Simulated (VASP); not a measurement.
# Hf5Pb (P4/mmm) in VASP: further runs

The runs below take Hf5Pb through single point, with PBEsol.

All numbers are computed with VASP 6.6.1; they aren't measurements. Logs are shortened: lines on timing, memory, paths and dates and some standing lists are left out, and cuts for length are marked.

### Step 1. The cell of the first run

The structure is tetragonal, space group P4/mmm (No. 123). Conventional cell: a = 3.187 Å, b = 3.187 Å, c = 13.498 Å, α = 90.00°, β = 90.00°, γ = 90.00°. Hf (site symmetry 4mm) has 12 Hf at 3.11 to 3.19 Å within 4.1 Å. Hf (site symmetry 4mm) has 8 Hf at 3.11 to 3.19 Å and 4 Pb at 3.27 Å within 4.1 Å. Hf (site symmetry 4/mmm) has 12 Hf at 3.17 to 3.19 Å within 4.2 Å. Pb (site symmetry 4/mmm) has 4 Pb at 3.19 Å and 8 Hf at 3.27 Å within 4.2 Å.

### Step 2. Single point, PBEsol

File INCAR:

```
ALGO     = Normal         # electronic algorithm
EDIFF    = 1E-6           # SCF threshold, eV
ENCUT    = 520            # plane-wave cutoff, eV
GGA      = PS             # functional
ISIF     = 2              # what is computed and relaxed
ISMEAR   = -1             # smearing method
LASPH    = T              # aspherical terms in the spheres
LCHARG   = F              # write CHGCAR
LREAL    = F              # projectors in reciprocal space
LWAVE    = F              # write WAVECAR
NBANDS   = 41             # bands
NELM     = 60             # most SCF steps
PREC     = Accurate       # precision mode
SIGMA    = 0.1            # smearing width, eV
```

File KPOINTS:

```
k-points
0
Gamma
  4 4 1
```

File POSCAR:

```
Hf5Pb
1.0
    3.1866363800      0.0000000000      0.0000000000
    0.0000000000      3.1866363800      0.0000000000
    0.0000000000      0.0000000000     13.4984895500
Hf Pb
5 1
Direct
    0.5000000000      0.5000000000      0.3344822800
    0.5000000000      0.5000000000      0.6655177200
    0.0000000000      0.0000000000      0.1759868000
    0.0000000000      0.0000000000      0.8240132000
    0.0000000000      0.0000000000      0.5000000000
    0.5000000000      0.5000000000      0.0000000000
```

Potentials or basis: VASP PAW PBE potentials, release 64 (Hf_pv, Pb_d).

Command:

```
cat potpaw_PBE.64/Hf_pv/POTCAR potpaw_PBE.64/Pb_d/POTCAR > POTCAR
mpirun -np 1 vasp_std > vasp.out
```

OUTCAR:

```text
EDIFF = 1E-6
   ENCUT = 520
   GGA = PS
   ISIF = 2
   ISMEAR = -1
   LASPH = T
   LREAL = F
   NELM = 60
   PREC = Accurate

 ion  position               nearest neighbor table
   1  0.500  0.500  0.334-   3 3.11   3 3.11   3 3.11   3 3.11   5 3.17   5 3.17   5 3.17   5 3.17

   2  0.500  0.500  0.666-   4 3.11   4 3.11   4 3.11   4 3.11   5 3.17   5 3.17   5 3.17   5 3.17

   3  0.000  0.000  0.176-   1 3.11   1 3.11   1 3.11   1 3.11   6 3.27   6 3.27   6 3.27   6 3.27

   4  0.000  0.000  0.824-   2 3.11   2 3.11   2 3.11   2 3.11   6 3.27   6 3.27   6 3.27   6 3.27

   5  0.000  0.000  0.500-   1 3.17   2 3.17   1 3.17   2 3.17   1 3.17   2 3.17   1 3.17   2 3.17

   6  0.500  0.500  0.000-   3 3.27   4 3.27   3 3.27   4 3.27   3 3.27   4 3.27   3 3.27   4 3.27

  LATTYP: Found a simple tetragonal cell.
 ALAT       =     3.1866363800
 C/A-ratio  =     4.2359679425

  Lattice vectors:

 A1 = (   3.1866363800,   0.0000000000,   0.0000000000)
 A2 = (   0.0000000000,   3.1866363800,   0.0000000000)
 A3 = (   0.0000000000,   0.0000000000,  13.4984895500)

Analysis of symmetry for initial positions (statically):
=====================================================================
 Subroutine PRICEL returns:
 Original cell was already a primitive cell.

 Routine SETGRP: Setting up the symmetry group for a
 simple tetragonal supercell.

 Subroutine GETGRP returns: Found 16 space group operations
 (whereof 16 operations were pure point group operations)
 out of a pool of 16 trial point group operations.

The static configuration has the point symmetry D_4h.

Analysis of symmetry for dynamics (positions and initial velocities):
=====================================================================
 Subroutine PRICEL returns:
 Original cell was already a primitive cell.

 Routine SETGRP: Setting up the symmetry group for a
 simple tetragonal supercell.

 Subroutine GETGRP returns: Found 16 space group operations
 (whereof 16 operations were pure point group operations)
 out of a pool of 16 trial point group operations.

The dynamic configuration has the point symmetry D_4h.

 Subroutine INISYM returns: Found 16 space group operations
 (whereof 16 operations are pure point group operations),
 and found     1 'primitive' translations

----------------------------------------------------------------------------------------

                                     Primitive cell

  volume of cell :     137.0725

  direct lattice vectors                    reciprocal lattice vectors
     3.186636380  0.000000000  0.000000000     0.313810514  0.000000000  0.000000000
     0.000000000  3.186636380  0.000000000     0.000000000  0.313810514  0.000000000
     0.000000000  0.000000000 13.498489550     0.000000000  0.000000000  0.074082363

  length of vectors
     3.186636380  3.186636380 13.498489550     0.313810514  0.313810514  0.074082363

  position of ions in fractional coordinates (direct lattice)
     0.500000000  0.500000000  0.334482280
     0.500000000  0.500000000  0.665517720
     0.000000000  0.000000000  0.175986800
     0.000000000  0.000000000  0.824013200
     0.000000000  0.000000000  0.500000000
     0.500000000  0.500000000  0.000000000

  ion indices of the primitive-cell ions
   primitive index   ion index
                 1           1
                 2           2
                 3           3
                 4           4
                 5           5
                 6           6

----------------------------------------------------------------------------------------

 KPOINTS: k-points

Automatic generation of k-mesh.
 Grid dimensions read from file:
 generate k-points for:    4    4    1

 Generating k-lattice:

  Cartesian coordinates                     Fractional coordinates (reciprocal lattice)
     0.078452628  0.000000000  0.000000000     0.250000000  0.000000000  0.000000000
     0.000000000  0.078452628  0.000000000     0.000000000  0.250000000  0.000000000
     0.000000000  0.000000000  0.074082363     0.000000000  0.000000000  1.000000000

  Length of vectors
     0.078452628  0.078452628  0.074082363

  Shift w.r.t. Gamma in fractional coordinates (k-lattice)
     0.000000000  0.000000000  0.000000000

 Subroutine IBZKPT returns following result:
 ===========================================

 Found      6 irreducible k-points:

 Following reciprocal coordinates:
            Coordinates               Weight
  0.000000  0.000000  0.000000      1.000000
  0.250000  0.000000  0.000000      4.000000
  0.500000  0.000000  0.000000      2.000000
  0.250000  0.250000  0.000000      4.000000
  0.500000  0.250000  0.000000      4.000000
  0.500000  0.500000  0.000000      1.000000
   k-points           NKPTS =      6   k-points in BZ     NKDIM =      6   number of bands    NBANDS=     41
   number of dos      NEDOS =    301   number of ions     NIONS =      6
   total plane-waves  NPLWV =  57600
[... 37 lines left out ...]
  Fermi-wavevector in a.u.,A,eV,Ry     =   1.270042  2.400031 21.946289  1.613007
  Thomas-Fermi vector in A             =   2.403051
   LORBIT       =      0    0 simple, 1 ext, 2 COOP (PROOUT), +10 PAW based schemes
   GGA     = PS    functional components
   LHFCALC =     F    Hartree Fock is set to
   AEXX    =    0.0000 exact exchange contribution
   IVDW    =     0    specifies the selected vdW correction
   LEPSILON=     F    determine dielectric tensor
   LRPA    =     F    only Hartree local field effects (RPA)
 non-spin polarized calculation
  energy-cutoff  :      520.00
  volume of cell :      137.07
 maximum number of plane-waves:      3744
 NGX is ok and might be reduce to    24
   NGX = 11   NGY = 11   NGZ = 51

 number of electron      63.9999998 magnetization

 Free energy of the ion-electron system (eV)
  ---------------------------------------------------
  ext. energy  EPLUGINS =         0.00000000
  ---------------------------------------------------
  free energy    TOTEN  =       -56.47319391 eV

  energy without entropy =      -56.29882169  energy(sigma->0) =      -56.38600780

 E-fermi :   5.4778     XC(G=0): -11.3683

 val. band max:        5.4754026795   @ k =   0.5000   0.0000   0.0000
 cond. band min:       5.4873873115   @ k =   0.5000   0.0000   0.0000
 fundamental gap:      0.0119846320
 Fermi energy:         5.4777887211

 k-point     1 :       0.0000    0.0000    0.0000
  band No.  band energies     occupation
      1     -25.3573      2.00000
      2     -25.3453      2.00000
      3     -25.0430      2.00000
      4     -24.9824      2.00000
      5     -24.9824      2.00000
      6     -24.9812      2.00000
[... 33 lines left out ...]
     40       8.4681      0.00000
     41       8.4681      0.00000

 k-point     2 :       0.2500    0.0000    0.0000
  band No.  band energies     occupation
      1     -25.3295      2.00000
      2     -25.3200      2.00000
      3     -25.2332      2.00000
      4     -25.2159      2.00000
      5     -25.0241      2.00000
      6     -24.9536      2.00000
[... 33 lines left out ...]
     40       7.7744      0.00000
     41       7.8564      0.00000

 k-point     3 :       0.5000    0.0000    0.0000
  band No.  band energies     occupation
      1     -25.4299      2.00000
      2     -25.4188      2.00000
      3     -25.3605      2.00000
      4     -25.3325      2.00000
      5     -25.1110      2.00000
      6     -25.0428      2.00000
[... 33 lines left out ...]
     40       7.2231      0.00000
     41       7.7685      0.00000

 k-point     4 :       0.2500    0.2500    0.0000
  band No.  band energies     occupation
      1     -25.2921      2.00000
      2     -25.2885      2.00000
      3     -25.1847      2.00000
      4     -25.1845      2.00000
      5     -25.1781      2.00000
      6     -25.1747      2.00000
[... 33 lines left out ...]
     40       7.8539      0.00000
     41       8.3023      0.00000

 k-point     5 :       0.5000    0.2500    0.0000
  band No.  band energies     occupation
      1     -25.3856      2.00000
      2     -25.3844      2.00000
      3     -25.2916      2.00000
      4     -25.2847      2.00000
      5     -25.1468      2.00000
      6     -25.1458      2.00000
[... 33 lines left out ...]
     40       8.1742      0.00000
     41       8.3513      0.00000

 k-point     6 :       0.5000    0.5000    0.0000
  band No.  band energies     occupation
      1     -25.3712      2.00000
      2     -25.3712      2.00000
      3     -25.3645      2.00000
      4     -25.3645      2.00000
      5     -25.1801      2.00000
      6     -25.1772      2.00000
[... 33 lines left out ...]
     40       8.1170      0.00000
     41       8.4552      0.00000

------------------------ aborting loop because EDIFF is reached ----------------------------------------

  FORCE on cell =-STRESS in cart. coord.  units (eV):
  Direction    XX          YY          ZZ          XY          YZ          ZX
  --------------------------------------------------------------------------------------
  -------------------------------------------------------------------------------------
  Total       -2.3355913     -2.3355913     -5.4629809      0.0000000      0.0000000      0.0000000
  in kB      -27.2996597    -27.2996597    -63.8542887      0.0000000      0.0000000      0.0000000
  external PRESSURE =     -39.4845360 kB  Pullay stress =       0.0000000 kB

 VOLUME and BASIS-vectors are now :
 -----------------------------------------------------------------------------
  energy-cutoff  :      520.00
  volume of cell :      137.07
      direct lattice vectors                 reciprocal lattice vectors
     3.186636380  0.000000000  0.000000000     0.313810514  0.000000000  0.000000000
     0.000000000  3.186636380  0.000000000     0.000000000  0.313810514  0.000000000
     0.000000000  0.000000000 13.498489550     0.000000000  0.000000000  0.074082363

 POSITION                                       TOTAL-FORCE (eV/Angst)
 -----------------------------------------------------------------------------------
      1.59332      1.59332      4.51501         0.000000     -0.000000     -0.182544
      1.59332      1.59332      8.98348         0.000000     -0.000000      0.182544
      0.00000      0.00000      2.37556        -0.000000      0.000000      0.216403
      0.00000      0.00000     11.12293        -0.000000      0.000000     -0.216403
      0.00000      0.00000      6.74924        -0.000000      0.000000      0.000000
      1.59332      1.59332      0.00000        -0.000000      0.000000      0.000000
 -----------------------------------------------------------------------------------
    total drift:                                0.000000     -0.000000     -0.000000

  FREE ENERGIE OF THE ION-ELECTRON SYSTEM (eV)
  ---------------------------------------------------
  free  energy   TOTEN  =       -56.4731939111 eV

  energy  without entropy=      -56.2988216905  energy(sigma->0) =      -56.38600780
```

Wall time 56 s (1 thread of Intel Xeon Platinum 8259CL at 2.50GHz (Skylake/Cascade Lake), shared host); peak memory 0.23 GiB.

What came out:

```yaml
Free_energy: -56.4732 eV
Pressure: -3.9 GPa
Largest_force: 0.216 eV/Å
Band_gap_on_the_k_mesh: zero (bands 32 and 33 overlap by 1.60 eV)
```

Forces on the atoms (eV/Å):
```
Hf   0.000  0.000 -0.183
Hf   0.000  0.000  0.183
Hf   0.000  0.000  0.216
Hf   0.000  0.000 -0.216
Hf   0.000  0.000  0.000
Pb   0.000  0.000  0.000
```

Stress tensor (GPa, compression positive):
```
-2.73  0.00  0.00
 0.00 -2.73  0.00
 0.00  0.00 -6.39
```

Levels at points of the mesh, in eV from the Fermi level:
```tsv
k point	band 29	band 30	band 31	band 32	band 33	band 34
(0.00, 0.00, 0.00)	-0.91	-0.78	0.27	1.17	1.53	1.53
(0.50, 0.00, 0.00)	-0.05	0.00	0.01	0.03	0.61	0.70
(0.50, 0.50, 0.00)	-1.85	-1.02	-0.77	-0.77	-0.24	-0.24
```

Caveat: the k points lie up to 0.49 Å⁻¹ apart, too coarse for converged energies and pressures of a metal; the PAW data sets were made with another functional, which shifts forces and pressure a little; spin-orbit coupling is left out, which moves the levels of the heavy elements.

### Step 3. Single point, PBEsol

File INCAR:

```
SYSTEM = Hf5Pb
  PREC = Accurate
  ENCUT = 520
  EDIFF = 1E-7
  ISMEAR = -1
  SIGMA = 0.1
  LREAL = .False.
  LASPH = .True.
  NELM = 100
  ALGO = Normal
  ISIF = 2
  LWAVE = .False.
  LCHARG = .True.
  GGA = PS
  LELF = .True.
  LVHAR = .True.
  NBANDS = 41
```

File KPOINTS:

```
Automatic mesh
0
Gamma
  6 6 2
  0 0 0
```

POSCAR is that of step 2.

Potentials or basis: VASP PAW PBE potentials, release 64 (Hf_pv, Pb_d).

Command:

```
cat potpaw_PBE.64/Hf_pv/POTCAR potpaw_PBE.64/Pb_d/POTCAR > POTCAR
mpirun -np 1 vasp_std > vasp.out
```

Run time: 2.2 min. Hardware: 1 thread of Intel Xeon Platinum 8259CL at 2.50GHz (Skylake/Cascade Lake), shared host; peak memory 0.28 GiB.

It converged, with:

```
Free energy            : -56.4024 eV
Pressure               : -2.9 GPa
Largest force          : 0.091 eV/Å
Band gap on the k mesh : zero (bands 32 and 33 overlap by 1.43 eV)
```

Forces in eV/Å, atoms in the order of the input:
```
Hf   0.000  0.000  0.077
Hf   0.000  0.000 -0.077
Hf   0.000  0.000  0.091
Hf   0.000  0.000 -0.091
Hf   0.000  0.000  0.000
Pb   0.000  0.000  0.000
```

Stress tensor (GPa, compression positive):
```
-3.24  0.00  0.00
 0.00 -3.24  0.00
 0.00  0.00 -2.22
```

Levels at points of the mesh, in eV from the Fermi level:
```
           k point  band 28  band 29  band 30  band 31  band 32  band 33  band 34  band 35  band 36  band 37
(0.00, 0.00, 0.00)    -1.72    -1.06    -0.85     0.19     1.11     1.47     1.47     1.54     1.57     1.57
(0.50, 0.00, 0.00)    -1.87    -0.10    -0.07    -0.03    -0.01     0.53     0.62     0.95     1.09     1.13
(0.50, 0.50, 0.00)    -1.90    -1.90    -1.12    -0.87    -0.87    -0.32    -0.32     0.83     1.64     1.64
(0.00, 0.00, 0.50)    -1.71    -1.02    -0.87     0.20     1.11     1.32     1.32     1.60     1.62     1.93
(0.50, 0.00, 0.50)    -2.05    -0.09    -0.07     0.08     0.10     0.47     0.61     0.79     1.12     1.18
(0.50, 0.50, 0.50)    -1.72    -1.72    -1.59    -1.33    -1.33     0.31     0.31     1.01     1.01     1.16
```

Caveat: the PAW data sets were made with another functional, which shifts forces and pressure a little; spin-orbit coupling is left out, which moves the levels of the heavy elements.

### Step 4. Single point, PBEsol

File INCAR:

```
ALGO = Normal ; EDIFF = 1E-6
ENCUT = 520 ; GGA = PS
ISIF = 2 ; ISMEAR = -1
LASPH = True ; LCHARG = False
LREAL = False ; LWAVE = False
NBANDS = 41 ; NELM = 80
PREC = Accurate ; SIGMA = 0.1
```

File KPOINTS:

```
k-points
0
Gamma
  7 7 2
```

POSCAR is that of step 3.

Command:

```
cat potpaw_PBE.64/Hf_pv/POTCAR potpaw_PBE.64/Pb_d/POTCAR > POTCAR
mpirun -np 1 vasp_std > vasp.out
```

It took 2.2 min on 1 thread of Intel Xeon Platinum 8259CL at 2.50GHz (Skylake/Cascade Lake), shared host; peak memory 0.28 GiB.

The run converged. Its results:

```yaml
Free_energy: -56.4729 eV
Pressure: -3.1 GPa
Largest_force: 0.209 eV/Å
Band_gap_on_the_k_mesh: zero (bands 32 and 33 overlap by 1.84 eV)
```

Forces on the atoms (eV/Å):
```
Hf   0.000  0.000  0.091
Hf   0.000  0.000 -0.091
Hf   0.000  0.000  0.209
Hf   0.000  0.000 -0.209
Hf   0.000  0.000  0.000
Pb   0.000  0.000  0.000
```

Stress tensor (GPa, compression positive):
```
-3.49  0.00  0.00
 0.00 -3.49  0.00
 0.00  0.00 -2.35
```

Levels at points of the mesh, in eV from the Fermi level:
| k point | band 27 | band 28 | band 29 | band 30 | band 31 | band 32 | band 33 | band 34 | band 35 | band 36 |
| --- | --- | --- | --- | --- | --- | --- | --- | --- | --- | --- |
| (0.00, 0.00, 0.00) | -2.06 | -1.73 | -1.11 | -0.88 | 0.18 | 1.11 | 1.47 | 1.47 | 1.52 | 1.54 |
| (0.00, 0.00, 0.50) | -2.06 | -1.72 | -1.07 | -0.89 | 0.19 | 1.11 | 1.31 | 1.31 | 1.60 | 1.61 |

Caveat: the cell stands under tension; the PAW data sets were made with another functional, which shifts forces and pressure a little; spin-orbit coupling is left out, which moves the levels of the heavy elements.

### Step 5. Single point, PBEsol

File INCAR:

```
PREC     = Accurate       # precision mode
ENCUT    = 520            # plane-wave cutoff, eV
EDIFF    = 1E-7           # SCF threshold, eV
ISMEAR   = -1             # smearing method
SIGMA    = 0.1            # smearing width, eV
LREAL    = F              # projectors in reciprocal space
LASPH    = T              # aspherical terms in the spheres
NELM     = 80             # most SCF steps
ALGO     = Normal         # electronic algorithm
ISIF     = 2              # what is computed and relaxed
LWAVE    = F              # write WAVECAR
LCHARG   = F              # write CHGCAR
GGA      = PS             # functional
NBANDS   = 41             # bands
```

File KPOINTS:

```
Automatic mesh
0
Gamma
  9 9 2
```

POSCAR is that of step 4.

Command:

```
cat potpaw_PBE.64/Hf_pv/POTCAR potpaw_PBE.64/Pb_d/POTCAR > POTCAR
mpirun -np 1 vasp_std > vasp.out
```

Wall time 3.1 min (1 thread of Intel Xeon Platinum 8259CL at 2.50GHz (Skylake/Cascade Lake), shared host); peak memory 0.31 GiB.

The run converged. Its results:

| Item | Value |
| --- | --- |
| Free energy | -56.4793 eV |
| Pressure | -3.0 GPa |
| Largest force | 0.152 eV/Å |
| Band gap on the k mesh | zero (bands 32 and 33 overlap by 1.68 eV) |

Forces in eV/Å, atoms in the order of the input:
```
Hf   0.000  0.000  0.071
Hf   0.000  0.000 -0.071
Hf   0.000  0.000  0.152
Hf   0.000  0.000 -0.152
Hf   0.000  0.000  0.000
Pb   0.000  0.000  0.000
```

Stress tensor (GPa, compression positive):
```
-2.93  0.00  0.00
 0.00 -2.93  0.00
 0.00  0.00 -3.04
```

Levels at points of the mesh, in eV from the Fermi level:
| k point | band 28 | band 29 | band 30 | band 31 | band 32 | band 33 | band 34 | band 35 | band 36 | band 37 |
| --- | --- | --- | --- | --- | --- | --- | --- | --- | --- | --- |
| (0.00, 0.00, 0.00) | -1.71 | -1.03 | -0.85 | 0.20 | 1.12 | 1.47 | 1.47 | 1.55 | 1.59 | 1.59 |
| (0.00, 0.00, 0.50) | -1.70 | -0.99 | -0.86 | 0.21 | 1.12 | 1.34 | 1.34 | 1.61 | 1.63 | 1.94 |

Caveat: the PAW data sets were made with another functional, which shifts forces and pressure a little; spin-orbit coupling is left out, which moves the levels of the heavy elements.

### Step 6. Overview

```csv
k mesh,gap on the mesh (eV),pressure (GPa),largest force (eV/Å)
4 × 4 × 1,none,-3.9,0.22
6 × 6 × 2,none,-2.9,0.09
7 × 7 × 2,none,-3.1,0.21
9 × 9 × 2,none,-3.0,0.15
```

Alike in all rows: task single point; level PBEsol; potentials or basis VASP PAW PBE potentials, release 64 (Hf_pv, Pb_d); no spin polarisation; cell as given; cutoff (eV) 520; smearing fermi-dirac 0.1 eV.

Caveats: some runs use coarse meshes; the PAW data sets were made with another functional, which shifts forces and pressure a little; spin-orbit coupling is left out, which moves the levels of the heavy elements; the cell stands under tension (at least some runs).

Absolute energies hang on the potentials; compare differences alone.

The gap in the log of VASP goes by the Fermi energy; the results here count the filled bands.